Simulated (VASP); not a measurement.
# MnAu (Pm-3m) in VASP: single point with r2SCAN

Aim: the single point of MnAu with r2SCAN.

Program: VASP 6.6.1. These are calculated values, not measurements. Logs are shortened: lines on timing, memory, paths and dates and some standing lists are left out, and cuts for length are marked.

**1. The cell of the first run**

It takes space group Pm-3m (No. 221, cubic). The conventional cell has a = 3.208 Å, b = 3.208 Å, c = 3.208 Å, α = 90.00°, β = 90.00°, γ = 90.00°. Mn (site symmetry m-3m) has 8 Au at 2.78 Å and 6 Mn at 3.21 Å within 3.7 Å. Within 3.7 Å of Au (site symmetry m-3m) lie 8 Mn at 2.78 Å and 6 Au at 3.21 Å.

**2. Single point, r2SCAN, collinear spin, ferromagnetic start**

Contents of POSCAR:

```
MnAu
1.0
    3.2077580700      0.0000000000      0.0000000000
    0.0000000000      3.2077580700      0.0000000000
    0.0000000000      0.0000000000      6.4155161400
Mn Au
2 2
Direct
    0.5000000000      0.5000000000      0.2500000000
    0.5000000000      0.5000000000      0.7500000000
    0.0000000000      0.0000000000      0.0000000000
    0.0000000000      0.0000000000      0.5000000000
```

Contents of INCAR.step1:

```
SYSTEM = MnAu
  ALGO = Normal
  EDIFF = 1E-4
  ENCUT = 520
  GGA = PE
  ISMEAR = -1
  ISPIN = 2
  KPAR = 4
  LASPH = .TRUE.
  LCHARG = .FALSE.
  LMAXMIX = 4
  LREAL = .FALSE.
  LWAVE = .TRUE.
  MAGMOM = 3.5 3.5 0 0
  NBANDS = 36
  NELM = 150
  PREC = Accurate
  SIGMA = 0.1
```

Contents of INCAR.step2:

```
SYSTEM = MnAu
  ALGO = Normal
  EDIFF = 1E-6
  ENCUT = 520
  ISIF = 2
  ISMEAR = -1
  ISPIN = 2
  ISTART = 1
  KPAR = 4
  LASPH = .TRUE.
  LCHARG = .FALSE.
  LMAXMIX = 4
  LMIXTAU = .TRUE.
  LORBIT = 11
  LREAL = .FALSE.
  LWAVE = .FALSE.
  MAGMOM = 3.5 3.5 0 0
  METAGGA = R2SCAN
  NBANDS = 36
  NELM = 150
  PREC = Accurate
  SIGMA = 0.1
```

Contents of KPOINTS:

```
k-points
0
G
  12 12 6
  0 0 0
```

Potentials or basis: VASP PAW PBE potentials, release 64 (Mn_pv, Au).

On the command line:

```
> cat potpaw_PBE.64/Mn_pv/POTCAR potpaw_PBE.64/Au/POTCAR > POTCAR
> cp INCAR.step1 INCAR
> mpirun -np 4 vasp_std > vasp.out
> cp INCAR.step2 INCAR
> mpirun -np 4 vasp_std > vasp.out
```

OUTCAR:

```text
SYSTEM = MnAu
   EDIFF = 1E-6
   ENCUT = 520
   ISIF = 2
   ISMEAR = -1
   ISPIN = 2
   ISTART = 1
   LASPH = .TRUE.
   LORBIT = 11
   LREAL = .FALSE.
   METAGGA = R2SCAN
   NELM = 150
   PREC = Accurate

 ion  position               nearest neighbor table
   1  0.500  0.500  0.250-   3 2.78   4 2.78   3 2.78   4 2.78   3 2.78   4 2.78   3 2.78   4 2.78

   2  0.500  0.500  0.750-   3 2.78   4 2.78   3 2.78   4 2.78   3 2.78   4 2.78   3 2.78   4 2.78

   3  0.000  0.000  0.000-   1 2.78   2 2.78   1 2.78   2 2.78   1 2.78   2 2.78   1 2.78   2 2.78
                             4 3.21   4 3.21
   4  0.000  0.000  0.500-   1 2.78   2 2.78   1 2.78   2 2.78   1 2.78   2 2.78   1 2.78   2 2.78
                             3 3.21   3 3.21

  LATTYP: Found a simple tetragonal cell.
 ALAT       =     3.2077580700
 C/A-ratio  =     2.0000000000

  Lattice vectors:

 A1 = (   3.2077580700,   0.0000000000,   0.0000000000)
 A2 = (   0.0000000000,   3.2077580700,   0.0000000000)
 A3 = (   0.0000000000,   0.0000000000,   6.4155161400)

Analysis of symmetry for initial positions (statically):
=====================================================================
 Subroutine PRICEL returns following result:

  LATTYP: Found a simple cubic cell.
 ALAT       =     3.2077580700
[... 12 lines left out ...]
 Subroutine GETGRP returns: Found 16 space group operations
 (whereof 16 operations were pure point group operations)
 out of a pool of 16 trial point group operations.

The static configuration has the point symmetry D_4h.

Analysis of symmetry for dynamics (positions and initial velocities):
=====================================================================
 Subroutine PRICEL returns following result:

  LATTYP: Found a simple cubic cell.
 ALAT       =     3.2077580700
[... 12 lines left out ...]
 Subroutine GETGRP returns: Found 16 space group operations
 (whereof 16 operations were pure point group operations)
 out of a pool of 16 trial point group operations.

The dynamic configuration has the point symmetry D_4h.

Analysis of structural, dynamic, and magnetic symmetry:
=====================================================================
 Subroutine PRICEL returns following result:

  LATTYP: Found a simple cubic cell.
 ALAT       =     3.2077580700
[... 12 lines left out ...]
 Subroutine GETGRP returns: Found 16 space group operations
 (whereof 16 operations were pure point group operations)
 out of a pool of 16 trial point group operations.

The overall configuration has the point symmetry D_4h.

 Subroutine INISYM returns: Found 16 space group operations
 (whereof 16 operations are pure point group operations),
 and found     2 'primitive' translations

----------------------------------------------------------------------------------------

                                     Primitive cell

  volume of cell :      33.0069

  direct lattice vectors                    reciprocal lattice vectors
     3.207758070  0.000000000  0.000000000     0.311744208  0.000000000  0.000000000
     0.000000000  3.207758070  0.000000000     0.000000000  0.311744208  0.000000000
     0.000000000  0.000000000  3.207758070     0.000000000  0.000000000  0.311744208

  length of vectors
     3.207758070  3.207758070  3.207758070     0.311744208  0.311744208  0.311744208

  position of ions in fractional coordinates (direct lattice)
     0.500000000  0.500000000  0.500000000
     0.000000000  0.000000000  0.000000000

  ion indices of the primitive-cell ions
   primitive index   ion index
                 1           1
                 2           3

----------------------------------------------------------------------------------------

 KPOINTS: k-points

Automatic generation of k-mesh.
 Grid dimensions read from file:
 generate k-points for:   12   12    6

 Generating k-lattice:

  Cartesian coordinates                     Fractional coordinates (reciprocal lattice)
     0.025978684  0.000000000  0.000000000     0.083333333  0.000000000  0.000000000
     0.000000000  0.025978684  0.000000000     0.000000000  0.083333333  0.000000000
     0.000000000  0.000000000  0.025978684     0.000000000  0.000000000  0.166666667

  Length of vectors
     0.025978684  0.025978684  0.025978684

  Shift w.r.t. Gamma in fractional coordinates (k-lattice)
     0.000000000  0.000000000  0.000000000

 Subroutine IBZKPT returns following result:
 ===========================================

 Found    112 irreducible k-points:

 Following reciprocal coordinates:
            Coordinates               Weight
  0.000000  0.000000  0.000000      1.000000
  0.083333  0.000000  0.000000      4.000000
  0.166667  0.000000  0.000000      4.000000
  0.250000  0.000000  0.000000      4.000000
  0.333333  0.000000  0.000000      4.000000
  0.416667  0.000000  0.000000      4.000000
[... 16 lines left out ...]
  0.333333  0.333333  0.000000      4.000000
  0.416667  0.333333  0.000000      8.000000
 [... further k-points ...]
   k-points           NKPTS =    112   k-points in BZ     NKDIM =    112   number of bands    NBANDS=     36
   number of dos      NEDOS =    301   number of ions     NIONS =      4
   total plane-waves  NPLWV =  27648
   dimension x,y,z NGX =    24 NGY =   24 NGZ =   48
   dimension x,y,z NGXF=    48 NGYF=   48 NGZF=   96
   ions per type =               2   2
   NGX,Y,Z   is equivalent  to a cutoff of  12.44, 12.44, 12.44 a.u.
   NGXF,Y,Z  is equivalent  to a cutoff of  24.88, 24.88, 24.88 a.u.
 SYSTEM =  MnAu
   PREC   = accura    normal or accurate (medium, high low for compatibility)
   ISTART =      1    job   : 0-new  1-cont  2-samecut
   ICHARG =      0    charge: 1-file 2-atom 10-const
   ISPIN  =      2    spin polarized calculation?
   LNONCOLLINEAR =      F non collinear calculations
   LSORBIT =      F    spin-orbit coupling
   LASPH  =      T    aspherical Exc in radial PAW
   ENCUT  =  520.0 eV  38.22 Ry    6.18 a.u.   5.96  5.96 11.93*2*pi/ulx,y,z
   NELM   =    150;   NELMIN=  2; NELMDL=  0     # of ELM steps
   EDIFF  = 0.1E-05   stopping-criterion for ELM
   LREAL  =      F    real-space projection
   EDIFFG = 0.1E-04   stopping-criterion for IOM
   NSW    =      0    number of steps for IOM
   IBRION =     -1    ionic relax: 0-MD 1-quasi-New 2-CG
   NFREE  =      0    steps in history (QN), initial steepest desc. (CG)
   ISIF   =      2    stress and relaxation
   ISYM   =      2    0-nonsym 1-usesym 2-fastsym
   POTIM  = 0.5000    time-step for ionic-motion
   TEBEG  =    0.0;   TEEND  =   0.0 temperature during run
   PSTRESS=    0.0 pullay stress
   NELECT =      48.0000    total number of electrons
   NUPDOWN=      -1.0000    fix difference up-down
   EMIN   =  10.00;   EMAX   =-10.00  energy-range for DOS
   EFERMI =   0.00;   METHOD = LEGACY
   ISMEAR =    -1;   SIGMA  =   0.10  broadening in eV -4-tet -1-fermi 0-gaus
   EFERMI_NEDOS =   21; number of points for ismear=-14 and -15
   IALGO  =     38    algorithm
   IMIX   =      4    mixing-type and parameters
     AMIX     =   0.40;   BMIX     =  1.00
     AMIX_MAG =   1.60;   BMIX_MAG =  1.00
  volume/ion in A,a.u.               =      16.50       111.37
  Fermi-wavevector in a.u.,A,eV,Ry     =   1.472121  2.781906 29.485751  2.167142
  Thomas-Fermi vector in A             =   2.587174
   LORBIT       =     11    0 simple, 1 ext, 2 COOP (PROOUT), +10 PAW based schemes
   METAGGA = R2SCAN    functional components
   LHFCALC =     F    Hartree Fock is set to
   AEXX    =    0.0000 exact exchange contribution
   IVDW    =     0    specifies the selected vdW correction
   LEPSILON=     F    determine dielectric tensor
   LRPA    =     F    only Hartree local field effects (RPA)
 spin polarized calculation
  energy-cutoff  :      520.00
  volume of cell :       66.01
 maximum number of plane-waves:      1824
 NGX is ok and might be reduce to    24
   NGX = 11   NGY = 11   NGZ = 23

 number of electron      48.0000074 magnetization       8.6538596

 Free energy of the ion-electron system (eV)
  ---------------------------------------------------
  ext. energy  EPLUGINS =         0.00000000
  ---------------------------------------------------
  free energy    TOTEN  =      -132.04983214 eV

  energy without entropy =     -131.99768526  energy(sigma->0) =     -132.02375870

 E-fermi :   8.6230     XC(G=0): -13.2129

 val. band max:        8.5959907095   @ k =   0.2500   0.0000   0.3333
 cond. band min:       8.6527313037   @ k =   0.3333   0.3333   0.0000
 fundamental gap:      0.0567405942
 Fermi energy:         8.6229974940

 spin component 1

 k-point     1 :       0.0000    0.0000    0.0000
  band No.  band energies     occupation
      1     -44.3873      1.00000
      2     -44.3631      1.00000
      3     -44.3631      1.00000
      4     -44.3631      1.00000
      5     -44.3617      1.00000
      6     -44.3617      1.00000
[... 925 lines left out ...]
     35      15.7462      0.00000
     36      16.5413      0.00000

 [... further k-points ...]

 spin component 2

 k-point     1 :       0.0000    0.0000    0.0000
  band No.  band energies     occupation
      1     -38.6006      1.00000
      2     -38.5684      1.00000
      3     -38.5684      1.00000
      4     -38.5684      1.00000
      5     -38.5664      1.00000
      6     -38.5664      1.00000
[... 925 lines left out ...]
     35      17.4341      0.00000
     36      18.0689      0.00000

 [... further k-points ...]

------------------------ aborting loop because EDIFF is reached ----------------------------------------

  FORCE on cell =-STRESS in cart. coord.  units (eV):
  Direction    XX          YY          ZZ          XY          YZ          ZX
  --------------------------------------------------------------------------------------
  -------------------------------------------------------------------------------------
  Total        0.2219492      0.2219492      0.2219433      0.0000000      0.0000000      0.0000000
  in kB        5.3867821      5.3867821      5.3866375      0.0000000      0.0000000      0.0000000
  external PRESSURE =       5.3867339 kB  Pullay stress =       0.0000000 kB

 VOLUME and BASIS-vectors are now :
 -----------------------------------------------------------------------------
  energy-cutoff  :      520.00
  volume of cell :       66.01
      direct lattice vectors                 reciprocal lattice vectors
     3.207758070  0.000000000  0.000000000     0.311744208  0.000000000  0.000000000
     0.000000000  3.207758070  0.000000000     0.000000000  0.311744208  0.000000000
     0.000000000  0.000000000  6.415516140     0.000000000  0.000000000  0.155872104

 POSITION                                       TOTAL-FORCE (eV/Angst)
 -----------------------------------------------------------------------------------
      1.60388      1.60388      1.60388        -0.000000     -0.000000      0.000000
      1.60388      1.60388      4.81164         0.000000      0.000000      0.000000
      0.00000      0.00000      0.00000        -0.000000     -0.000000      0.000000
      0.00000      0.00000      3.20776        -0.000000     -0.000000     -0.000000
 -----------------------------------------------------------------------------------
    total drift:                                0.000000     -0.000000     -0.000000

  FREE ENERGIE OF THE ION-ELECTRON SYSTEM (eV)
  ---------------------------------------------------
  free  energy   TOTEN  =      -132.0498321387 eV

  energy  without entropy=     -131.9976852605  energy(sigma->0) =     -132.02375870

 total charge

# of ion       s       p       d       tot
------------------------------------------
    1        0.291   6.211   4.890  11.392
    2        0.291   6.211   4.890  11.392
    3        0.679   0.428   8.670   9.777
    4        0.679   0.428   8.670   9.777
--------------------------------------------------
tot          1.941  13.278  27.119  42.338

 magnetization (x)

# of ion       s       p       d       tot
------------------------------------------
    1        0.029   0.025   4.110   4.163
    2        0.029   0.025   4.110   4.163
    3       -0.061  -0.043   0.144   0.040
    4       -0.061  -0.043   0.144   0.040
--------------------------------------------------
tot         -0.064  -0.037   8.508   8.407
```

Run time: 3.8 min. Hardware: 4 MPI ranks of Intel Xeon Platinum 8488C (Sapphire Rapids), shared host; peak memory 0.47 GiB.

What came out:

```yaml
Free_energy: -132.0498 eV
Pressure: 0.5 GPa
Net_moment: 8.65 μB per cell
Site_moments: Mn +4.16; Au +0.04 μB
Valence_electrons_inside_the_program's_atomic_spheres: Mn 11.39; Au 9.78
```

Caveat: the PAW data sets were made with another functional, which shifts forces and pressure a little; spin-orbit coupling is left out, which moves the levels of the heavy elements.
